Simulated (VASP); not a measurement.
# ZrOs (Pm-3m) in VASP: single point with PBEsol

Aim: the single point of ZrOs with PBEsol.

Program: VASP 6.6.1. These are calculated values, not measurements. Logs are shortened: lines on timing, memory, paths and dates and some standing lists are left out, and cuts for length are marked.

### 1 The cell of the first run

It takes space group Pm-3m (No. 221, cubic). The conventional cell has a = 3.263 Å, b = 3.263 Å, c = 3.263 Å, α = 90.00°, β = 90.00°, γ = 90.00°. Zr (site symmetry m-3m) has 8 Os at 2.83 Å and 6 Zr at 3.26 Å within 3.7 Å. Os (site symmetry m-3m) has 8 Zr at 2.83 Å and 6 Os at 3.26 Å within 3.7 Å.

### 2 Single point, PBEsol

File INCAR:

```
ALGO = Normal
EDIFF = 1E-6
ENCUT = 600
GGA = PS
GGA_COMPAT = False
ISIF = 2
ISMEAR = -1
LASPH = True
LCHARG = False
LREAL = False
LWAVE = False
NBANDS = 17
NELM = 120
PREC = Accurate
SIGMA = 0.1
```

File KPOINTS:

```
k-points
0
Gamma
  13 13 13
```

File POSCAR:

```
ZrOs
1.0
    3.2630000000      0.0000000000      0.0000000000
    0.0000000000      3.2630000000      0.0000000000
    0.0000000000      0.0000000000      3.2630000000
Zr Os
1 1
Direct
    0.5000000000      0.5000000000      0.5000000000
    0.0000000000      0.0000000000      0.0000000000
```

Potentials or basis: VASP PAW PBE potentials, release 64 (Zr_sv, Os).

The run is started by

```console
cat potpaw_PBE.64/Zr_sv/POTCAR potpaw_PBE.64/Os/POTCAR > POTCAR
mpirun -np 1 vasp_std > vasp.out
```

OUTCAR:

```text
EDIFF = 1E-6
   ENCUT = 600
   GGA = PS
   ISIF = 2
   ISMEAR = -1
   LASPH = True
   LREAL = False
   NELM = 120
   PREC = Accurate

 ion  position               nearest neighbor table
   1  0.500  0.500  0.500-   2 2.83   2 2.83   2 2.83   2 2.83   2 2.83   2 2.83   2 2.83   2 2.83

   2  0.000  0.000  0.000-   1 2.83   1 2.83   1 2.83   1 2.83   1 2.83   1 2.83   1 2.83   1 2.83

  LATTYP: Found a simple cubic cell.
 ALAT       =     3.2630000000

  Lattice vectors:

 A1 = (   3.2630000000,   0.0000000000,   0.0000000000)
 A2 = (   0.0000000000,   3.2630000000,   0.0000000000)
 A3 = (   0.0000000000,   0.0000000000,   3.2630000000)

Analysis of symmetry for initial positions (statically):
=====================================================================
 Subroutine PRICEL returns:
 Original cell was already a primitive cell.

 Routine SETGRP: Setting up the symmetry group for a
 simple cubic supercell.

 Subroutine GETGRP returns: Found 48 space group operations
 (whereof 48 operations were pure point group operations)
 out of a pool of 48 trial point group operations.

The static configuration has the point symmetry O_h .

Analysis of symmetry for dynamics (positions and initial velocities):
=====================================================================
 Subroutine PRICEL returns:
 Original cell was already a primitive cell.

 Routine SETGRP: Setting up the symmetry group for a
 simple cubic supercell.

 Subroutine GETGRP returns: Found 48 space group operations
 (whereof 48 operations were pure point group operations)
 out of a pool of 48 trial point group operations.

The dynamic configuration has the point symmetry O_h .

 Subroutine INISYM returns: Found 48 space group operations
 (whereof 48 operations are pure point group operations),
 and found     1 'primitive' translations

----------------------------------------------------------------------------------------

                                     Primitive cell

  volume of cell :      34.7417

  direct lattice vectors                    reciprocal lattice vectors
     3.263000000  0.000000000  0.000000000     0.306466442  0.000000000  0.000000000
     0.000000000  3.263000000  0.000000000     0.000000000  0.306466442  0.000000000
     0.000000000  0.000000000  3.263000000     0.000000000  0.000000000  0.306466442

[... 79 lines left out ...]
   LSORBIT =      F    spin-orbit coupling
   LASPH  =      T    aspherical Exc in radial PAW
   ENCUT  =  600.0 eV  44.10 Ry    6.64 a.u.   6.52  6.52  6.52*2*pi/ulx,y,z
   NELM   =    120;   NELMIN=  2; NELMDL= -5     # of ELM steps
   EDIFF  = 0.1E-05   stopping-criterion for ELM
   LREAL  =      F    real-space projection
   EDIFFG = 0.1E-04   stopping-criterion for IOM
   NSW    =      0    number of steps for IOM
   IBRION =     -1    ionic relax: 0-MD 1-quasi-New 2-CG
   NFREE  =      0    steps in history (QN), initial steepest desc. (CG)
   ISIF   =      2    stress and relaxation
   ISYM   =      2    0-nonsym 1-usesym 2-fastsym
   POTIM  = 0.5000    time-step for ionic-motion
   TEBEG  =    0.0;   TEEND  =   0.0 temperature during run
   PSTRESS=    0.0 pullay stress
   NELECT =      20.0000    total number of electrons
   NUPDOWN=      -1.0000    fix difference up-down
   EMIN   =  10.00;   EMAX   =-10.00  energy-range for DOS
   EFERMI =   0.00;   METHOD = LEGACY
   ISMEAR =    -1;   SIGMA  =   0.10  broadening in eV -4-tet -1-fermi 0-gaus
   EFERMI_NEDOS =   21; number of points for ismear=-14 and -15
   IALGO  =     38    algorithm
   IMIX   =      4    mixing-type and parameters
     AMIX     =   0.40;   BMIX     =  1.00
     AMIX_MAG =   1.60;   BMIX_MAG =  1.00
  volume/ion in A,a.u.               =      17.37       117.22
  Fermi-wavevector in a.u.,A,eV,Ry     =   1.361866  2.573554 25.234445  1.854679
  Thomas-Fermi vector in A             =   2.488405
   LORBIT       =      0    0 simple, 1 ext, 2 COOP (PROOUT), +10 PAW based schemes
   GGA     = PS    functional components
   LHFCALC =     F    Hartree Fock is set to
   AEXX    =    0.0000 exact exchange contribution
   IVDW    =     0    specifies the selected vdW correction
   LEPSILON=     F    determine dielectric tensor
   LRPA    =     F    only Hartree local field effects (RPA)
 non-spin polarized calculation
  energy-cutoff  :      600.00
  volume of cell :       34.74
 maximum number of plane-waves:      1189
 NGX is ok and might be reduce to    28
   NGX = 13   NGY = 13   NGZ = 13

 number of electron      20.0000000 magnetization

 Free energy of the ion-electron system (eV)
  ---------------------------------------------------
  ext. energy  EPLUGINS =         0.00000000
  ---------------------------------------------------
  free energy    TOTEN  =       -22.41862143 eV

  energy without entropy =      -22.40143906  energy(sigma->0) =      -22.41003025

 E-fermi :   9.6739     XC(G=0): -12.7636

 val. band max:        9.6456115676   @ k =   0.4615   0.4615   0.1538
 cond. band min:       9.7335797147   @ k =   0.4615   0.3846   0.0000
 fundamental gap:      0.0879681471
 Fermi energy:         9.6738644044

 k-point     1 :       0.0000    0.0000    0.0000
  band No.  band energies     occupation
      1     -38.9545      2.00000
      2     -16.8428      2.00000
      3     -16.8428      2.00000
      4     -16.8428      2.00000
      5       1.6878      2.00000
      6       4.4866      2.00000
[... 457 lines left out ...]
      4     -16.7898      2.00000
      5       4.2446      2.00000
      6       5.2356      2.00000
[... 9 lines left out ...]
     16      15.5397      0.00000
     17      20.1828      0.00000

 [... further k-points ...]

------------------------ aborting loop because EDIFF is reached ----------------------------------------

  FORCE on cell =-STRESS in cart. coord.  units (eV):
  Direction    XX          YY          ZZ          XY          YZ          ZX
  --------------------------------------------------------------------------------------
  -------------------------------------------------------------------------------------
  Total       -0.6715023     -0.6715023     -0.6715023      0.0000000     -0.0000000     -0.0000000
  in kB      -30.9675498    -30.9675498    -30.9675498      0.0000000     -0.0000000     -0.0000000
  external PRESSURE =     -30.9675498 kB  Pullay stress =       0.0000000 kB

 VOLUME and BASIS-vectors are now :
 -----------------------------------------------------------------------------
  energy-cutoff  :      600.00
  volume of cell :       34.74
      direct lattice vectors                 reciprocal lattice vectors
     3.263000000  0.000000000  0.000000000     0.306466442  0.000000000  0.000000000
     0.000000000  3.263000000  0.000000000     0.000000000  0.306466442  0.000000000
     0.000000000  0.000000000  3.263000000     0.000000000  0.000000000  0.306466442

 POSITION                                       TOTAL-FORCE (eV/Angst)
 -----------------------------------------------------------------------------------
      1.63150      1.63150      1.63150         0.000000      0.000000      0.000000
      0.00000      0.00000      0.00000         0.000000      0.000000      0.000000
 -----------------------------------------------------------------------------------
    total drift:                                0.000000      0.000000      0.000000

  FREE ENERGIE OF THE ION-ELECTRON SYSTEM (eV)
  ---------------------------------------------------
  free  energy   TOTEN  =       -22.4186214308 eV

  energy  without entropy=      -22.4014390595  energy(sigma->0) =      -22.41003025
```

OSZICAR:

```text
N       E                     dE             d eps       ncg     rms          rms(c)
DAV:   1     0.168190033242E+03    0.16819E+03   -0.11423E+04  2880   0.129E+03
DAV:   2    -0.129663120445E+02   -0.18116E+03   -0.17264E+03  3120   0.370E+02
DAV:   3    -0.230347504931E+02   -0.10068E+02   -0.99009E+01  4629   0.751E+01
DAV:   4    -0.234539439217E+02   -0.41919E+00   -0.41815E+00  3506   0.997E+00
DAV:   5    -0.234630629311E+02   -0.91190E-02   -0.91151E-02  4109   0.148E+00    0.200E+01
DAV:   6    -0.226466687736E+02    0.81639E+00   -0.11739E+00  3094   0.808E+00    0.824E+00
DAV:   7    -0.224605552104E+02    0.18611E+00   -0.72517E-01  3633   0.606E+00    0.237E+00
DAV:   8    -0.224196488278E+02    0.40906E-01   -0.19624E-01  3837   0.304E+00    0.836E-01
DAV:   9    -0.224185765490E+02    0.10723E-02   -0.14223E-02  3287   0.111E+00    0.768E-02
DAV:  10    -0.224186086779E+02   -0.32129E-04   -0.27552E-04  3887   0.136E-01    0.403E-02
DAV:  11    -0.224186210804E+02   -0.12403E-04   -0.26909E-05  4392   0.407E-02    0.717E-03
DAV:  12    -0.224186214308E+02   -0.35042E-06   -0.14305E-06  2565   0.106E-02
   1 F= -.22418621E+02 E0= -.22410030E+02  d E =-.171824E-01
```

It took 51 s on 1 thread of Intel Xeon (Emerald Rapids), shared host; peak memory 0.21 GiB.

What came out:

| Quantity | Value |
| --- | --- |
| Free energy | -22.4186 eV |
| Pressure | -3.1 GPa |
| Band gap on the k mesh | zero (bands 10 and 11 overlap by 1.01 eV) |

Caveat: the cell stands under tension; the PAW data sets were made with another functional, which shifts forces and pressure a little; spin-orbit coupling is left out, which moves the levels of the heavy elements.

The gap in the log of VASP goes by the Fermi energy; the results here count the filled bands.